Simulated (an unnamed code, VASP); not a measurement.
**Ba32F65 (H centre (neutral interstitial F) in BaF2): VASP beside the unnamed code**

Aim: how closely do two programs agree when they are given the same cell, functional and k mesh? The structure shown is the end of the unnamed-code relaxation below.

Calculated with the unnamed code; plane waves, with VASP 6.6.1 beside it; single point at PBEsol.

## Step 1: Starting point

The cell holds 97 atoms: 32 Ba and 65 F. Its edges and angles: a = 12.276 Å, b = 12.276 Å, c = 12.276 Å, α = 90.0°, β = 90.0°, γ = 90.0°. It derives from BaF2 (BaF2 (Fm-3m)). Nearest the centre at fractional (0.338, 0.338, 0.338): F40 at 0.79 Å, F97 at 1.28 Å, Ba8 at 2.54 Å, Ba18 at 2.54 Å, Ba11 at 2.54 Å, F35 at 2.81 Å, F36 at 2.81 Å, F34 at 2.81 Å.

## Step 2: unnamed code: relaxation, PBEsol

The unnamed code runs on its default PAW (the set named soft_2) files.

This run makes the geometry at which the two programs are then compared.

Contents of input.yaml:

```yaml
relax:
  f_tol: 0.02
  max_steps: 80
  escape_saddle: false
crystal:
  lattice:
    - [12.27562132, 0.0, 0.0]
    - [0.0, 12.27562132, 0.0]
    - [0.0, 0.0, 12.27562132]
  atoms:
    - { symbol: Ba, position: [0.0, 0.0, 0.0] }
    - { symbol: Ba, position: [0.0, 0.25, 0.25] }
    - { symbol: Ba, position: [0.25, 0.0, 0.25] }
    - { symbol: Ba, position: [0.25, 0.25, 0.0] }
[... 3 atom lines left out ...]
    - { symbol: F, position: [0.375, 0.375, 0.125] }
[... 2 atom lines left out ...]
    - { symbol: F, position: [0.375, 0.125, 0.125] }
[... 1 atom line left out ...]
    - { symbol: Ba, position: [0.0, 0.0, 0.5] }
[... 1 atom line left out ...]
    - { symbol: Ba, position: [0.25, 0.0, 0.75] }
    - { symbol: Ba, position: [0.25, 0.25, 0.5] }
[... 1 atom line left out ...]
    - { symbol: F, position: [0.125, 0.375, 0.875] }
[... 2 atom lines left out ...]
    - { symbol: F, position: [0.125, 0.125, 0.875] }
    - { symbol: F, position: [0.125, 0.375, 0.625] }
[... 1 atom line left out ...]
    - { symbol: F, position: [0.375, 0.375, 0.875] }
    - { symbol: Ba, position: [0.0, 0.5, 0.0] }
    - { symbol: Ba, position: [0.0, 0.75, 0.25] }
    - { symbol: Ba, position: [0.25, 0.5, 0.25] }
[... 1 atom line left out ...]
    - { symbol: F, position: [0.125, 0.625, 0.125] }
[... 3 atom lines left out ...]
    - { symbol: F, position: [0.125, 0.625, 0.375] }
    - { symbol: F, position: [0.125, 0.875, 0.125] }
    - { symbol: F, position: [0.375, 0.625, 0.125] }
    - { symbol: F, position: [0.375, 0.875, 0.375] }
    - { symbol: Ba, position: [0.0, 0.5, 0.5] }
    - { symbol: Ba, position: [0.0, 0.75, 0.75] }
    - { symbol: Ba, position: [0.25, 0.5, 0.75] }
    - { symbol: Ba, position: [0.25, 0.75, 0.5] }
    - { symbol: F, position: [0.125, 0.625, 0.625] }
[... 2 atom lines left out ...]
    - { symbol: F, position: [0.375, 0.875, 0.625] }
[... 1 atom line left out ...]
    - { symbol: F, position: [0.125, 0.875, 0.625] }
    - { symbol: F, position: [0.375, 0.625, 0.625] }
    - { symbol: F, position: [0.375, 0.875, 0.875] }
    - { symbol: Ba, position: [0.5, 0.0, 0.0] }
[... 1 atom line left out ...]
    - { symbol: Ba, position: [0.75, 0.0, 0.25] }
[... 1 atom line left out ...]
    - { symbol: F, position: [0.625, 0.125, 0.125] }
[... 1 atom line left out ...]
    - { symbol: F, position: [0.875, 0.125, 0.375] }
[... 1 atom line left out ...]
    - { symbol: F, position: [0.625, 0.125, 0.375] }
[... 5 atom lines left out ...]
    - { symbol: Ba, position: [0.75, 0.0, 0.75] }
[... 1 atom line left out ...]
    - { symbol: F, position: [0.625, 0.125, 0.625] }
    - { symbol: F, position: [0.625, 0.375, 0.875] }
[... 2 atom lines left out ...]
    - { symbol: F, position: [0.625, 0.125, 0.875] }
    - { symbol: F, position: [0.625, 0.375, 0.625] }
[... 1 atom line left out ...]
    - { symbol: F, position: [0.875, 0.375, 0.875] }
    - { symbol: Ba, position: [0.5, 0.5, 0.0] }
[... 4 atom lines left out ...]
    - { symbol: F, position: [0.625, 0.875, 0.375] }
[... 2 atom lines left out ...]
    - { symbol: F, position: [0.625, 0.625, 0.375] }
[... 3 atom lines left out ...]
    - { symbol: Ba, position: [0.5, 0.5, 0.5] }
[... 11 atom lines left out ...]
    - { symbol: F, position: [0.300504, 0.300504, 0.300504] }
basis:
  ecutwfc: 420
  xc_grid: 2
hamiltonian:
  xc: pbesol
kpoints:
  mp_grid: { grid: [1, 1, 1], shift: [0.25, 0.25, 0.25] }
magnetization:
  spin_polarized: true
  initial_magnetization: 1
  spin_locking: { lock_magnetization: hard }
scf:
  occupations: { method: fermi_dirac, width: 0.01 }
  max_iter: 120
output:
  forces: true
checkpoint:
  write: "../relax.run"
  compress: false
  write_wavefunctions: true
  write_every: 100000
```

The run is started by

```sh
dft run input.yaml --threads 4 --pin off --max-ram 14131MiB --backend cpu --events-out ev --progress --plain --runs-dir out
```

Numbers of over 12 decimals in the logs are rounded to 6 here.

The log of the run:

```text
Engine: dft, x86_64-unknown-linux-gnu
Pseudopotentials: kind: paw
Pseudopotential: Ba, paw, valence charge 10, recommended cutoff 420 eV (normal), Ba.paw
Pseudopotential: F, paw, valence charge 7, recommended cutoff 420 eV (normal), F.paw
Functional definition: PBEsol
  exchange = pbesol_x
  correlation = pbesol_c
Crystal: 97 atoms, lattice volume = 1849.824 Å³
Basis set: ecut = 420 eV, 36137 PW (Γ), exchange–correlation on 180×180×180 points (8 copies of the dense FFT grid, shifted against one another)
Bands: 485, of which v1, the nominal top of the filled ones, is band 388 counted from 1 (387 counted from 0)
Symmetry: 6 space group operations
Space group: R3m (ITA 160), of the structure as read, at distance tolerance 1.2e-4 Å
Magnetic group: BNS 160.65 (UNI 1295), of the structure as read, at distance tolerance 1.2e-4 Å
k-points: 1
Non-local potential: Ba, projectors of the file, l = 0: 3, l = 1: 2, l = 2: 2, l = 3: 2
Non-local potential: F, projectors of the file, l = 0: 2, l = 1: 2, l = 2: 1
PAW form: soft (Blöchl's): semilocal exchange-correlation on the pseudo side does not see the compensation charge
PAW frozen core: Ba, regenerated for the run's functional, and the local potential with it (the file was generated under x = pbe(κ = 0.804, μ = 0.219515), c = pbe(β = 0.066725))
PAW frozen core: F, regenerated for the run's functional, and the local potential with it (the file was generated under x = pbe(κ = 0.804, μ = 0.219515), c = pbe(β = 0.066725))
PAW one-centre angular grid: Ba, 194 points (default); XC on 64 Gauss nodes
PAW one-centre angular grid: F, 110 points (default); XC on 64 Gauss nodes
Initial density: superposition of atomic densities (chi_scale 0.1, normalization cell, long waves kept (reshape's long-wave potential 0.34 eV rms))
Starting moments: Σ|m| = 1 μB on 97 of 97 sites
Initial wavefunctions: pseudopotential atomic-orbital guess
Functional: x = pbesol(κ = 0.804, μ = 0.123457), c = pbesol(β = 0.046)
SCF iter   1: F=—  HF=-239932.191062 eV  |F-HF|=—  |Δ(HF+E_count)|=         —  Δρ=8.02e-2 (↑7.83e-2 ↓8.02e-2)  dr2=4.17e2  dr2_m=6.93e-1  M=1.000 μB ∫|m|=1.063 μB  β_m=0.30  ethr=3.10e-3  ⟨swp⟩=7.0  Hψ=4830  notcnv=0  defer=134
preconditioner: auto → Resta (q_TF=auto, 2.360 Å⁻¹)  ε∞=4.8  [insulator: Δε(μ)=0.301 eV  Ē_g=10.715 eV  σ=0.010 eV  W_gap=1.00  n_scr=436 (ndim 8)  ℏωp=20.8 eV  f_vac=0.000  D(μ)=0.00/eV (n_scr^D=0)  ε∞_Penn≈4.8]
spin=Collinear: Resta preconditioning applied to the charge; magnetization (m = ρ↑ − ρ↓) channel mixes plain (no charge-response kernel on spin).
SCF iter   2: F=—  HF=-239842.939658 eV  |F-HF|=—  |Δ(HF+E_count)|=    8.93e1  Δρ=2.21e-2 (↑2.01e-2 ↓2.21e-2)  dr2=5.54e1  dr2_m=7.28e-1  M=1.000 μB ∫|m|=1.106 μB  β_m=0.35  ethr=3.10e-3  ⟨swp⟩=4.0  Hψ=2263  notcnv=0  defer=177
SCF iter   3: F=—  HF=-239830.561946 eV  |F-HF|=—  |Δ(HF+E_count)|=    1.24e1  Δρ=1.20e-2 (↑1.11e-2 ↓1.20e-2)  dr2=1.92e1  dr2_m=2.80e-1  M=1.000 μB ∫|m|=1.096 μB  β_m=0.68  ethr=3.10e-3  ⟨swp⟩=3.0  Hψ=1524  notcnv=0  defer=186
SCF iter   4: F=—  HF=-239824.940504 eV  |F-HF|=—  |Δ(HF+E_count)|=    5.62e0  Δρ=1.47e-2 (↑5.55e-3 ↓1.47e-2)  dr2=5.46e0  dr2_m=5.03e-1  M=1.000 μB ∫|m|=1.103 μB  β_m=0.57  ethr=2.47e-3  ⟨swp⟩=4.5  Hψ=1918  notcnv=0  defer=186
SCF iter   5: F=—  HF=-239824.225875 eV  |F-HF|=—  |Δ(HF+E_count)|=   7.15e-1  Δρ=2.83e-3 (↑2.61e-3 ↓2.83e-3)  dr2=6.09e-1  dr2_m=3.03e-3  M=1.000 μB ∫|m|=1.101 μB  β_m=0.70  ethr=7.04e-4  ⟨swp⟩=2.5  Hψ=1869  notcnv=0  defer=186
SCF iter   6: F=—  HF=-239824.492080 eV  |F-HF|=—  |Δ(HF+E_count)|=   2.66e-1  Δρ=1.38e-3 (↑1.26e-3 ↓1.38e-3)  dr2=1.25e-1  dr2_m=5.01e-4  M=1.000 μB ∫|m|=1.104 μB  β_m=0.73  ethr=7.86e-5  ⟨swp⟩=4.5  Hψ=1883  notcnv=0  defer=186
SCF iter   7: F=—  HF=-239824.600581 eV  |F-HF|=—  |Δ(HF+E_count)|=   1.09e-1  Δρ=9.37e-4 (↑7.25e-4 ↓9.37e-4)  dr2=3.84e-2  dr2_m=6.42e-4  M=1.000 μB ∫|m|=1.104 μB  β_m=0.68  ethr=1.61e-5  ⟨swp⟩=5.5  Hψ=1559  notcnv=0  defer=186
SCF iter   8: F=—  HF=-239824.635833 eV  |F-HF|=—  |Δ(HF+E_count)|=   3.53e-2  Δρ=2.74e-4 (↑1.84e-4 ↓2.74e-4)  dr2=3.43e-3  dr2_m=1.41e-4  M=1.000 μB ∫|m|=1.104 μB  β_m=0.84  ethr=4.96e-6  ⟨swp⟩=4.0  Hψ=1851  notcnv=0  defer=186
SCF iter   9: F=—  HF=-239824.652349 eV  |F-HF|=—  |Δ(HF+E_count)|=   1.65e-2  Δρ=2.47e-4 (↑1.52e-4 ↓2.47e-4)  dr2=1.86e-3  dr2_m=8.04e-5  M=1.000 μB ∫|m|=1.104 μB  β_m=0.67  ethr=4.43e-7  ⟨swp⟩=4.0  Hψ=1968  notcnv=0  defer=186
SCF iter  10: F=—  HF=-239824.653014 eV  |F-HF|=—  |Δ(HF+E_count)|=   6.64e-4  Δρ=4.50e-5 (↑2.81e-5 ↓4.50e-5)  dr2=7.57e-5  dr2_m=3.30e-6  M=1.000 μB ∫|m|=1.104 μB  β_m=0.77  ethr=2.40e-7  ⟨swp⟩=3.0  Hψ=1572  notcnv=0  defer=186
SCF iter  11: F=—  HF=-239824.653270 eV  |F-HF|=—  |Δ(HF+E_count)|=   2.56e-4  Δρ=1.88e-5 (↑1.47e-5 ↓1.88e-5)  dr2=1.33e-5  dr2_m=5.17e-7  M=1.000 μB ∫|m|=1.104 μB  β_m=0.76  ethr=9.77e-9  ⟨swp⟩=2.0  Hψ=1568  notcnv=0  defer=186
[...]
--- Relaxed structure (7 steps of the walk, 6 accepted, 0 SCFs on fresh bases) ---
  F+E_penalty+E_count = -239825.08595206 eV   max|allowed force component| = 7.585e-3 eV/Å
  atoms:
    - { symbol: Ba, position: [0.00158327, 0.00158327, 0.00158327] }
    - { symbol: Ba, position: [0.00243985, 0.252267, 0.252267] }
    - { symbol: Ba, position: [0.252267, 0.00243985, 0.252267] }
    - { symbol: Ba, position: [0.252267, 0.252267, 0.00243985] }
    - { symbol: F, position: [0.126688, 0.126688, 0.126688] }
    - { symbol: F, position: [0.117465, 0.381471, 0.381471] }
    - { symbol: F, position: [0.381471, 0.117465, 0.381471] }
    - { symbol: F, position: [0.381471, 0.381471, 0.117465] }
    - { symbol: F, position: [0.122367, 0.122367, 0.377598] }
    - { symbol: F, position: [0.122367, 0.377598, 0.122367] }
    - { symbol: F, position: [0.377598, 0.122367, 0.122367] }
    - { symbol: F, position: [0.375048, 0.375048, 0.375048] }
    - { symbol: Ba, position: [-0.000810281, -0.000810281, 0.501263] }
    - { symbol: Ba, position: [0.000680984, 0.250421, 0.751130] }
    - { symbol: Ba, position: [0.250421, 0.000680984, 0.751130] }
    - { symbol: Ba, position: [0.246455, 0.246455, 0.499772] }
    - { symbol: F, position: [0.124143, 0.124143, 0.626217] }
    - { symbol: F, position: [0.125815, 0.375813, 0.875684] }
    - { symbol: F, position: [0.375813, 0.125815, 0.875684] }
    - { symbol: F, position: [0.374997, 0.374997, 0.619868] }
    - { symbol: F, position: [0.126467, 0.126467, 0.876681] }
    - { symbol: F, position: [0.125059, 0.374392, 0.626475] }
    - { symbol: F, position: [0.374392, 0.125059, 0.626475] }
    - { symbol: F, position: [0.375852, 0.375852, 0.872123] }
    - { symbol: Ba, position: [-0.000810281, 0.501263, -0.000810281] }
    - { symbol: Ba, position: [0.000680984, 0.751130, 0.250421] }
    - { symbol: Ba, position: [0.246455, 0.499772, 0.246455] }
    - { symbol: Ba, position: [0.250421, 0.751130, 0.000680984] }
    - { symbol: F, position: [0.124143, 0.626217, 0.124143] }
    - { symbol: F, position: [0.125815, 0.875684, 0.375813] }
    - { symbol: F, position: [0.374997, 0.619868, 0.374997] }
    - { symbol: F, position: [0.375813, 0.875684, 0.125815] }
    - { symbol: F, position: [0.125059, 0.626475, 0.374392] }
    - { symbol: F, position: [0.126467, 0.876681, 0.126467] }
    - { symbol: F, position: [0.374392, 0.626475, 0.125059] }
    - { symbol: F, position: [0.375852, 0.872123, 0.375852] }
    - { symbol: Ba, position: [-0.00158891, 0.501938, 0.501938] }
    - { symbol: Ba, position: [0.000816656, 0.751083, 0.751083] }
    - { symbol: Ba, position: [0.250119, 0.499838, 0.749655] }
    - { symbol: Ba, position: [0.250119, 0.749655, 0.499838] }
[...]
- { symbol: Ba, position: [0.501263, -0.000810281, -0.000810281] }
    - { symbol: Ba, position: [0.499772, 0.246455, 0.246455] }
    - { symbol: Ba, position: [0.751130, 0.000680984, 0.250421] }
    - { symbol: Ba, position: [0.751130, 0.250421, 0.000680984] }
[...]
- { symbol: Ba, position: [0.501938, -0.00158891, 0.501938] }
    - { symbol: Ba, position: [0.499838, 0.250119, 0.749655] }
    - { symbol: Ba, position: [0.751083, 0.000816656, 0.751083] }
    - { symbol: Ba, position: [0.749655, 0.250119, 0.499838] }
[...]
- { symbol: Ba, position: [0.501938, 0.501938, -0.00158891] }
    - { symbol: Ba, position: [0.499838, 0.749655, 0.250119] }
    - { symbol: Ba, position: [0.749655, 0.499838, 0.250119] }
    - { symbol: Ba, position: [0.751083, 0.751083, 0.000816656] }
[...]
- { symbol: Ba, position: [0.502802, 0.502802, 0.502802] }
    - { symbol: Ba, position: [0.500081, 0.750869, 0.750869] }
    - { symbol: Ba, position: [0.750869, 0.500081, 0.750869] }
    - { symbol: Ba, position: [0.750869, 0.750869, 0.500081] }
[...]
- { symbol: F, position: [0.626061, 0.875251, 0.875251] }
    - { symbol: F, position: [0.875251, 0.626061, 0.875251] }
    - { symbol: F, position: [0.875251, 0.875251, 0.626061] }
    - { symbol: F, position: [0.627029, 0.627029, 0.873737] }
    - { symbol: F, position: [0.627029, 0.873737, 0.627029] }
    - { symbol: F, position: [0.873737, 0.627029, 0.627029] }
    - { symbol: F, position: [0.876329, 0.876329, 0.876329] }
    - { symbol: F, position: [0.277729, 0.277729, 0.277729] }
```

The job ended after 8.3 min (4 threads of AMD EPYC 9R14 (Zen 4), shared host; peak memory 8.7 GiB).

In the SCF lines HF is the Harris–Foulkes energy and dr2 the Hartree energy of the density residual, in eV; the loop may stop once dr2 is under the threshold and the program's other checks hold. Hψ counts applications of the Hamiltonian.

## Step 3: VASP: single point, PBEsol

The same cell, functional, mesh and smearing now go to VASP, with its own data sets and cutoff.

Lines of VASP's logs that name or quote its potential files are left out.

Contents of INCAR:

```
SYSTEM = Ba32F65
PREC = Accurate
ENCUT = 520
EDIFF = 1E-05
NELM = 100
ISMEAR = -1
SIGMA = 0.01
LREAL = Auto
ALGO = Fast
GGA = PS
NBANDS = 455
ISPIN = 2
MAGMOM = 0 -0 -0 -0 0 0 0 -0 0 0 -0 0 0 -0 0 0 0 -0 0 0 0 0 -0 0 0 0 0 -0 0.01 0 0 0 0.02 -0 -0 -0 0.02 0.02 0.02 0.34 0 0 0 0.01 0 0 0 0 0 0 0.01 0 0 0 0 0 0 0 0 0 0 0 0 0 0 0.01 0 0 0 0 0 0 0 0 0 0 0 0 0 0 0 0 0 0 0 0 0 0 0.02 0 0 0 0 0 0 0 0.49
LORBIT = 11
LWAVE = .FALSE.
LCHARG = .FALSE.
ISIF = 2
ISYM = 2
NUPDOWN = 1
```

Contents of POSCAR:

```
Ba32F65
1.0
   12.2756213200      0.0000000000      0.0000000000
    0.0000000000     12.2756213200      0.0000000000
    0.0000000000      0.0000000000     12.2756213200
Ba F
32 65
Direct
    0.0015832694      0.0015832694      0.0015832694
    0.0024398540      0.2522670627      0.2522670627
    0.2522670627      0.0024398540      0.2522670627
    0.2522670627      0.2522670627      0.0024398540
[... 3 atom lines left out ...]
    0.2464545814      0.2464545814      0.4997718553
[... 2 atom lines left out ...]
    0.2464545814      0.4997718553      0.2464545814
[... 1 atom line left out ...]
    0.9984110859      0.5019376672      0.5019376672
[... 1 atom line left out ...]
    0.2501193896      0.4998379232      0.7496551993
    0.2501193896      0.7496551993      0.4998379232
[... 1 atom line left out ...]
    0.4997718553      0.2464545814      0.2464545814
[... 2 atom lines left out ...]
    0.5019376672      0.9984110859      0.5019376672
    0.4998379232      0.2501193896      0.7496551993
[... 1 atom line left out ...]
    0.7496551993      0.2501193896      0.4998379232
    0.5019376672      0.5019376672      0.9984110859
    0.4998379232      0.7496551993      0.2501193896
    0.7496551993      0.4998379232      0.2501193896
[... 1 atom line left out ...]
    0.5028018130      0.5028018130      0.5028018130
[... 3 atom lines left out ...]
    0.1266877351      0.1266877351      0.1266877351
    0.1174650685      0.3814714962      0.3814714962
    0.3814714962      0.1174650685      0.3814714962
    0.3814714962      0.3814714962      0.1174650685
    0.1223672690      0.1223672690      0.3775980719
    0.1223672690      0.3775980719      0.1223672690
    0.3775980719      0.1223672690      0.1223672690
    0.3750475164      0.3750475164      0.3750475164
    0.1241426682      0.1241426682      0.6262171847
[... 2 atom lines left out ...]
    0.3749968074      0.3749968074      0.6198684535
[... 1 atom line left out ...]
    0.1250588522      0.3743918960      0.6264745742
    0.3743918960      0.1250588522      0.6264745742
    0.3758518355      0.3758518355      0.8721233794
    0.1241426682      0.6262171847      0.1241426682
[... 1 atom line left out ...]
    0.3749968074      0.6198684535      0.3749968074
[... 1 atom line left out ...]
    0.1250588522      0.6264745742      0.3743918960
[... 1 atom line left out ...]
    0.3743918960      0.6264745742      0.1250588522
[... 1 atom line left out ...]
    0.1250506243      0.6256547603      0.6256547603
[... 5 atom lines left out ...]
    0.3759995975      0.6253193378      0.6253193378
[... 1 atom line left out ...]
    0.6262171847      0.1241426682      0.1241426682
    0.6198684535      0.3749968074      0.3749968074
[... 2 atom lines left out ...]
    0.6264745742      0.1250588522      0.3743918960
    0.6264745742      0.3743918960      0.1250588522
[... 1 atom line left out ...]
    0.8721233794      0.3758518355      0.3758518355
    0.6256547603      0.1250506243      0.6256547603
[... 4 atom lines left out ...]
    0.6253193378      0.3759995975      0.6253193378
[... 2 atom lines left out ...]
    0.6256547603      0.6256547603      0.1250506243
[... 3 atom lines left out ...]
    0.6253193378      0.6253193378      0.3759995975
[... 11 atom lines left out ...]
    0.2777291973      0.2777291973      0.2777291973
```

Contents of KPOINTS:

```
Points of the shifted mesh
1
Reciprocal
 0.2500000000  0.2500000000  0.2500000000 1
```

The projector-augmented-wave data sets are Ba_sv and F (PBE family, release 64).

The run is started by

```sh
export OMP_NUM_THREADS=5
mpirun -np 1 vasp_std
```

The log of the run:

```text
[banner, memory and clock lines left out]
running    1 mpi-ranks, on    1 nodes
[...]
Offloading initialized ...    1 GPUs detected
[...]
|                                                                             |
|               ----> ADVICE to this user running VASP <----                  |
|                                                                             |
|     You enforced a specific xc type in the INCAR file but a different       |
|     [... a line on the potential file left out ...]
|     I HOPE YOU KNOW WHAT YOU ARE DOING!                                     |
|                                                                             |

 LDA part: xc-table for (Slater+PW92), standard interpolation
 POSCAR, INCAR and KPOINTS ok, starting setup
[...]
entering main loop
       N       E                     dE             d eps       ncg     rms          rms(c)
DAV:   1     0.650731728416E+04    0.65073E+04   -0.40994E+05  1820   0.160E+03
DAV:   2    -0.196613442036E+02   -0.65270E+04   -0.63522E+04  2194   0.367E+02
DAV:   3    -0.585551302151E+03   -0.56589E+03   -0.56272E+03  2064   0.112E+02
DAV:   4    -0.612861735522E+03   -0.27310E+02   -0.27280E+02  2472   0.210E+01
[...]
RMM:  19    -0.565939637476E+03   -0.34586E-04   -0.31704E-04  2394   0.140E-02    0.742E-03
RMM:  20    -0.565939648626E+03   -0.11151E-04   -0.11608E-04  2248   0.930E-03    0.240E-03
RMM:  21    -0.565939656175E+03   -0.75487E-05   -0.73307E-05  1994   0.605E-03
   1 F= -.56593966E+03 E0= -.56593966E+03  d E =-.110265E-05  mag=     1.0000
```

OUTCAR, selected parts (step 3):

```text
  FREE ENERGIE OF THE ION-ELECTRON SYSTEM (eV)
  ---------------------------------------------------
  free  energy   TOTEN  =      -565.9396561751 eV

  energy  without entropy=     -565.9396550724  energy(sigma->0) =     -565.93965562

 magnetization (x)
# of ion       s       p       d       tot
------------------------------------------
    1        0.000   0.001   0.000   0.001
    2       -0.000  -0.000  -0.000  -0.001
    3       -0.000  -0.000  -0.000  -0.001
    4       -0.000  -0.000  -0.000  -0.001
    5       -0.000   0.001  -0.000   0.001
    6       -0.000   0.000  -0.000   0.000
    7       -0.000   0.000  -0.000   0.000
    8       -0.000   0.000  -0.002  -0.002
    9       -0.000   0.001  -0.000   0.001
   10       -0.000   0.000  -0.000   0.000
   11       -0.000   0.000  -0.002  -0.002
   12       -0.000   0.000  -0.000   0.000
   13       -0.000   0.000  -0.000   0.000
[...]
--------------------------------------------------
tot          0.007   0.919  -0.008   0.919
```

The run ends at a pressure of 1.40 GPa, with forces up to 0.071 eV/Å.

## Step 4: Comparison

Known differences besides the potentials themselves: VASP starts from the moments at which the unnamed code ended; the cutoff is 420 eV in the unnamed code and 520 eV in VASP (PREC = Accurate, projectors in real space); the unnamed code makes its cores anew for this functional, VASP keeps those of its PBE data sets; VASP leaves aspherical gradient terms in its spheres out (LASPH is not set), the unnamed code keeps them; site moments are counted in spheres of each program's own size. Total energies have different zeros and are not compared.

Both answers:

```tsv
quantity	unnamed code	VASP	difference
total moment, fixed by the input (μB)	1.00	1.00	0.00
moment on F97 (μB)	0.49	0.46	+0.03
moment on F40 (μB)	0.34	0.32	+0.02
```

At this near-relaxed geometry the largest component of a force difference is 43 meV/Å.

## Step 5: What came out

- difference in moment on F97 (single point, PBEsol): 0.033 μB
- r.m.s. force difference (single point, PBEsol): 11 meV/Å

The r.m.s. force difference is 11 meV/Å (single point, PBEsol), within the 12 meV/Å picked in this series as the mark of a large difference. How closely two codes agree says nothing of how well the functional describes the real material.

[Lines on the potential files, build, host, timing and source positions are cut from VASP's logs without a mark.]

[Logs are printed without paths, hosts, clocks, repeated set-up lines and the standing remarks that a program may print on its own settings, such as how far it seeks lower states.]

[Hosts, paths, dates, database ids (printed as entryN), source tags and the programs' standing remarks are cut or masked in the printed files.]
